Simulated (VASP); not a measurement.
# Ti2InC under strain, part 5 of 5

Aim: follow the pressure of Ti2InC through compression, expansion and shear. All runs use r2SCAN. Left out of this account: 1 further run (fields: a reference on another mesh). The start is a computed cell from the Materials Project.

VASP 6.6.1; r2SCAN; plane waves and PAW (Ti_sv, In_d, C).

Still holding for the runs below: Spin-orbit coupling is off here; with elements this heavy it splits and shifts levels by tenths of an eV or more.

So far, pressure (GPa): step 2 (bands, cell as listed) 0.0530; step 4 (cell volume +8.0 %) -10.3; step 5 (bands, sheared, principal strains -2.9, +1.0, +1.9 %) 0.326; step 6 (cell volume -4.0 %) 7.07; step 7 (cell volume -8.0 %) 15.7.

### 8. Bands, atoms displaced by up to 0.07 Å

The atoms are moved off their sites at random, as a crude picture of disorder.

File INCAR:

```
SYSTEM = Ti2InC
PREC = Accurate
ENCUT = 520
EDIFF = 1E-06
NELM = 100
ISMEAR = -1
SIGMA = 0.05
LREAL = .FALSE.
ALGO = Normal
METAGGA = R2SCAN
LASPH = .TRUE.
NBANDS = 62
LORBIT = 11
LWAVE = .FALSE.
LCHARG = .FALSE.
KPAR = 8
```

File POSCAR:

```
Ti2InC
1.0
    3.1355898063      0.0000000000      0.0000000000
   -1.5677949031      2.7155004281      0.0000000000
    0.0000000000      0.0000000000     14.1305132300
Ti In C
4 2 2
Direct
    0.6662240000      0.3270760000      0.5798330000
    0.6724550000      0.3455550000      0.9173770000
    0.3384250000      0.6627640000      0.0791010000
    0.3252390000      0.6638070000      0.4195820000
    0.6810840000      0.3267650000      0.2484650000
    0.3145750000      0.6698650000      0.7507960000
   -0.0013230000     -0.0116630000      0.5026350000
   -0.0061040000     -0.0025410000     -0.0039240000
```

File KPOINTS:

```
Automatic mesh
0
Gamma
11 11 3
0 0 0
```

File KPOINTS_OPT:

```
Line mode
12
Line-mode
Reciprocal
  0.00000000   0.00000000   0.00000000 GAMMA
  0.50000000   0.00000000   0.00000000 M

  0.50000000   0.00000000   0.00000000 M
  0.33333333   0.33333333   0.00000000 K

  0.33333333   0.33333333   0.00000000 K
  0.00000000   0.00000000   0.00000000 GAMMA

  0.00000000   0.00000000   0.00000000 GAMMA
  0.00000000   0.00000000   0.50000000 A

  0.00000000   0.00000000   0.50000000 A
  0.50000000   0.00000000   0.50000000 L

  0.50000000   0.00000000   0.50000000 L
  0.33333333   0.33333333   0.50000000 H

  0.33333333   0.33333333   0.50000000 H
  0.00000000   0.00000000   0.50000000 A

  0.50000000   0.00000000   0.50000000 L
  0.50000000   0.00000000   0.00000000 M

  0.33333333   0.33333333   0.00000000 K
  0.33333333   0.33333333   0.50000000 H
```

Potentials, in the order of the species: Ti_sv, In_d and C (PBE family, release 64).

Launch:

```sh
$ mpirun -np 8 vasp_std
```

The program printed:

```text
[... set-up lines as in an earlier step ...]
 entering main loop
       N       E                     dE             d eps       ncg     rms          rms(c)
DAV:   1     0.106971373879E+04    0.10697E+04   -0.38349E+04 22610   0.182E+03
DAV:   2     0.398176292559E+02   -0.10299E+04   -0.98188E+03 22568   0.554E+02
DAV:   3    -0.131203078295E+03   -0.17102E+03   -0.16229E+03 26566   0.207E+02
DAV:   4    -0.155380487915E+03   -0.24177E+02   -0.23781E+02 36898   0.684E+01
DAV:   5    -0.157043609510E+03   -0.16631E+01   -0.16576E+01 34282   0.151E+01    0.320E+01
DAV:   6    -0.122294040751E+03    0.34750E+02   -0.59439E+01 29880   0.598E+01    0.875E+00
DAV:   7    -0.123305934031E+03   -0.10119E+01   -0.89466E+00 28238   0.167E+01    0.658E+00
DAV:   8    -0.123306075574E+03   -0.14154E-03   -0.38623E+00 31754   0.923E+00    0.508E+00
DAV:   9    -0.123098756993E+03    0.20732E+00   -0.13111E+00 31132   0.504E+00    0.220E+00
DAV:  10    -0.123120830368E+03   -0.22073E-01   -0.22838E-01 29536   0.275E+00    0.848E-01
DAV:  11    -0.123133672220E+03   -0.12842E-01   -0.60375E-02 33494   0.199E+00    0.579E-01
DAV:  12    -0.123129770972E+03    0.39012E-02   -0.24131E-02 29278   0.155E+00    0.195E-01
DAV:  13    -0.123130074888E+03   -0.30392E-03   -0.49416E-03 31454   0.476E-01    0.114E-01
DAV:  14    -0.123130329691E+03   -0.25480E-03   -0.28422E-03 33226   0.254E-01    0.106E-01
DAV:  15    -0.123130217264E+03    0.11243E-03   -0.11601E-03 35616   0.138E-01    0.515E-02
DAV:  16    -0.123130204970E+03    0.12294E-04   -0.10940E-04 28558   0.699E-02    0.154E-02
DAV:  17    -0.123130203542E+03    0.14282E-05   -0.12489E-05 31554   0.204E-02    0.105E-02
DAV:  18    -0.123130203029E+03    0.51305E-06   -0.91978E-07 14820   0.899E-03
   1 F= -.12313020E+03 E0= -.12311935E+03  d E =-.217061E-01
 Start KPOINTS_OPT (optional k-point list driver)
k-point batch [1-108\108]
       N       E                     dE             ncg
DAV:   1     0.303191596363E+05   -0.21077E+06    13470
DAV:   2    -0.793413716111E+05   -0.10966E+06    13400
DAV:   3    -0.970866906978E+05   -0.17745E+05    15568
DAV:   4    -0.996661778409E+05   -0.25795E+04    20178
DAV:   5    -0.998434224399E+05   -0.17724E+03    19864
DAV:   6    -0.998504667197E+05   -0.70443E+01    20618
DAV:   7    -0.998507175821E+05   -0.25086E+00    20230
DAV:   8    -0.998507276424E+05   -0.10060E-01    20374
DAV:   9    -0.998507281636E+05   -0.52121E-03    17870
DAV:  10    -0.998507281822E+05   -0.18599E-04    13058
DAV:  11    -0.998507281841E+05   -0.18940E-05     9844
DAV:  12    -0.998507281850E+05   -0.87035E-06     8356
```

It took 9 min on 8 MPI ranks of Intel Xeon 6975P-C (Granite Rapids), shared host; peak memory 13 GiB.

From OUTCAR (step 8):

```text
   NELECT =      82.0000    total number of electrons

 E-fermi :   8.9899

 k-point     1 :       0.0000    0.0000    0.0000
  band No.  band energies     occupation
    ...
     34       6.2574      2.00000
     35       6.2952      2.00000
     36       6.3172      2.00000
     37       6.3858      2.00000
     38       7.0642      2.00000
     39       9.5319      0.00004
     40       9.6949      0.00000
     41       9.7814      0.00000
     42       9.7888      0.00000
     43       9.7995      0.00000
    ...

  Total       -0.5048535     -0.4054618     -1.1314623      0.1834664      0.4333608     -0.4538768
  in kB       -6.7227794     -5.3992510    -15.0668904      2.4430927      5.7707621     -6.0439595
  external PRESSURE =      -9.0629736 kB  Pullay stress =       0.0000000 kB

 POSITION                                       TOTAL-FORCE (eV/Angst)
 -----------------------------------------------------------------------------------
      1.57622      0.88818      8.19334        -0.061299     -0.076235     -0.126850
      1.56678      0.93835     12.96301        -0.125699     -0.407098      0.636176
      0.02208      1.79974      1.11774        -0.257229      0.077150     -0.826016
     -0.02090      1.80257      5.92891         0.353409     -0.180582      0.584242
      1.62330      0.88733      3.51094        -0.112123      0.007632      0.104622
     -0.06383      1.81902     10.60913         0.146638     -0.003064     -0.266537
      1.58193      2.68383      7.10249        -0.293151      0.294794     -0.533771
      1.55264      2.70860     14.07507         0.349454      0.287404      0.428136
 -----------------------------------------------------------------------------------
    total drift:                                0.000553      0.000999      0.000618

  FREE ENERGIE OF THE ION-ELECTRON SYSTEM (eV)
  ---------------------------------------------------
  free  energy   TOTEN  =      -123.1302030287 eV

  energy  without entropy=     -123.1084969559  energy(sigma->0) =     -123.11934999

[... 5 parts as in an earlier step ...]

[... 12 further parts left out ...]
```

This step gave:

```yaml
scf_cycles: 18
irreducible_k_points: 182
symmetry_operations: 1
free_energy_toten: -123.1302 eV
energy_at_zero_smearing: -123.1193 eV
fermi_energy: 8.990 eV
pressure: -0.9063 GPa
```

Electronic bands along the path, in eV, zero at the Fermi level; # counts the bands kept:

| point | #11 | #12 | #13 | #14 | #15 | #16 | #17 | #18 |
| --- | --- | --- | --- | --- | --- | --- | --- | --- |
| Γ | 0.54 | 0.71 | 0.79 | 0.80 | 0.81 | 0.83 | 1.57 | 1.61 |
| 0.45 of the way | -0.33 | -0.29 | 0.38 | 0.66 | 1.01 | 1.22 | 1.30 | 1.49 |
| M | -1.36 | -1.26 | -1.09 | -1.05 | 1.89 | 2.02 | 2.15 | 2.31 |
| 0.55 of the way | -1.19 | -1.01 | -0.81 | -0.49 | 0.75 | 1.40 | 1.83 | 1.86 |
| K | -1.15 | -1.12 | -1.03 | -1.01 | -0.07 | 1.14 | 1.50 | 1.56 |
| 0.55 of the way | -0.47 | -0.30 | 0.28 | 0.56 | 0.63 | 1.13 | 1.24 | 1.91 |
| Γ | 0.54 | 0.71 | 0.79 | 0.80 | 0.81 | 0.83 | 1.57 | 1.61 |
| 0.55 of the way | 0.57 | 0.69 | 0.79 | 0.80 | 0.81 | 0.83 | 1.58 | 1.61 |
| A | 0.61 | 0.67 | 0.79 | 0.80 | 0.81 | 0.83 | 1.59 | 1.62 |
| 0.55 of the way | -0.61 | -0.58 | 0.25 | 0.26 | 1.34 | 1.38 | 1.41 | 1.43 |
| L | -1.33 | -1.30 | -1.08 | -1.05 | 2.01 | 2.05 | 2.13 | 2.17 |
| 0.45 of the way | -1.17 | -1.15 | -0.74 | -0.70 | 1.23 | 1.30 | 1.86 | 1.90 |
| H | -1.24 | -1.22 | -0.95 | -0.92 | 0.46 | 0.57 | 1.37 | 1.42 |
| 0.45 of the way | -0.57 | -0.53 | 0.22 | 0.25 | 0.71 | 0.77 | 1.71 | 1.77 |
| A | 0.61 | 0.67 | 0.79 | 0.80 | 0.81 | 0.83 | 1.59 | 1.62 |
| jump to L | -1.33 | -1.30 | -1.08 | -1.05 | 2.01 | 2.05 | 2.13 | 2.17 |
| 0.55 of the way | -1.35 | -1.28 | -1.09 | -1.05 | 1.93 | 2.05 | 2.12 | 2.26 |
| M | -1.36 | -1.26 | -1.09 | -1.05 | 1.89 | 2.02 | 2.15 | 2.31 |
| jump to K | -1.15 | -1.12 | -1.03 | -1.01 | -0.07 | 1.14 | 1.50 | 1.56 |
| 0.45 of the way | -1.21 | -1.18 | -0.98 | -0.97 | 0.09 | 0.96 | 1.43 | 1.49 |
| H | -1.24 | -1.22 | -0.95 | -0.92 | 0.46 | 0.57 | 1.37 | 1.42 |

Of the projections kept (Ti, In, C), the largest for each band there; the rest of the weight can lie on other orbitals:

| point | #11 | #12 | #13 | #14 | #15 | #16 | #17 | #18 |
| --- | --- | --- | --- | --- | --- | --- | --- | --- |
| Γ | Ti 0.97 | Ti 0.99 | Ti 1.00 | Ti 1.00 | Ti 1.00 | Ti 1.00 | Ti 0.99 | Ti 0.99 |
| M | Ti 0.93 | Ti 0.98 | Ti 0.68 | Ti 0.74 | Ti 0.91 | Ti 0.95 | Ti 0.92 | Ti 0.99 |
| K | In 0.67 | Ti 0.45 | Ti 0.76 | Ti 0.77 | Ti 0.96 | Ti 0.92 | Ti 0.79 | Ti 0.80 |
| Γ | Ti 0.97 | Ti 0.99 | Ti 1.00 | Ti 1.00 | Ti 1.00 | Ti 1.00 | Ti 0.99 | Ti 0.99 |
| A | Ti 0.98 | Ti 0.99 | Ti 1.00 | Ti 1.00 | Ti 1.00 | Ti 1.00 | Ti 0.99 | Ti 0.99 |
| L | Ti 0.95 | Ti 0.95 | Ti 0.72 | Ti 0.73 | Ti 0.92 | Ti 0.92 | Ti 0.96 | Ti 0.97 |

Force by atom:

| atom | x (eV/Å) | y (eV/Å) | z (eV/Å) | size |
| --- | --- | --- | --- | --- |
| Ti1 | -0.061 | -0.076 | -0.127 | 0.160 |
| Ti2 | -0.126 | -0.407 | 0.636 | 0.766 |
| Ti3 | -0.257 | 0.077 | -0.826 | 0.869 |
| Ti4 | 0.353 | -0.181 | 0.584 | 0.706 |
| In5 | -0.112 | 0.008 | 0.105 | 0.154 |
| In6 | 0.147 | -0.003 | -0.267 | 0.304 |
| C7 | -0.293 | 0.295 | -0.534 | 0.677 |
| C8 | 0.349 | 0.287 | 0.428 | 0.623 |

 The pressure is -0.91 GPa, and the symmetry operations fall from 24 to 1.

### 9. The runs together

| cell | mesh | pressure (GPa) | gap (eV) |
| --- | --- | --- | --- |
| cell as listed | 11×11×3 | 0.05 | none |
| volume times 1.04 | 11×11×3 | -5.65 | none |
| volume times 1.08 | 11×11×3 | -10.30 | none |
| sheared, principal strains -2.9, +1.0, +1.9 % | 11×11×3 | 0.33 | none |
| volume times 0.96 | 11×11×3 | 7.07 | none |
| volume times 0.92 | 11×11×3 | 15.72 | none |
| atoms displaced by up to 0.07 Å | 11×11×3 | -0.91 | none |

### 10. Results

| Item | Value |
| --- | --- |
| pressure, cell as listed | 0.0530 GPa |
| pressure, volume times 1.04 | -5.65 GPa |
| pressure, volume times 1.08 | -10.3 GPa |
| pressure, sheared, principal strains -2.9, +1.0, +1.9 % | 0.326 GPa |
| pressure, volume times 0.96 | 7.07 GPa |
| pressure, volume times 0.92 | 15.7 GPa |
| pressure, atoms displaced by up to 0.07 Å | -0.906 GPa |
| bulk modulus at the listed volume, shape and positions held | 160 GPa |

The slope of pressure against ln V at the listed volume gives a bulk modulus of 160 GPa at fixed shape and positions, an upper bound since the atoms bear forces. The atoms were not relaxed in the changed cells. Spin-orbit coupling is left out, and with elements this heavy it would split and shift bands near the Fermi level.

[Lines on the potential files, build, host, timing and source positions are cut from VASP's logs without a mark.]

[Logs are printed without paths, hosts, clocks, repeated set-up lines and the standing remarks that a program may print on its own settings, such as how far it seeks lower states.]

[Hosts, paths, dates, database ids (printed as entryN), source tags and the programs' standing remarks are cut or masked in the printed files.]

[A measured line is paired with the nearest computed mode of its activity, which favours agreement.]

[In band tables of VASP the shares of atoms and orbitals are scaled to a sum of 1 inside the atoms' spheres.]
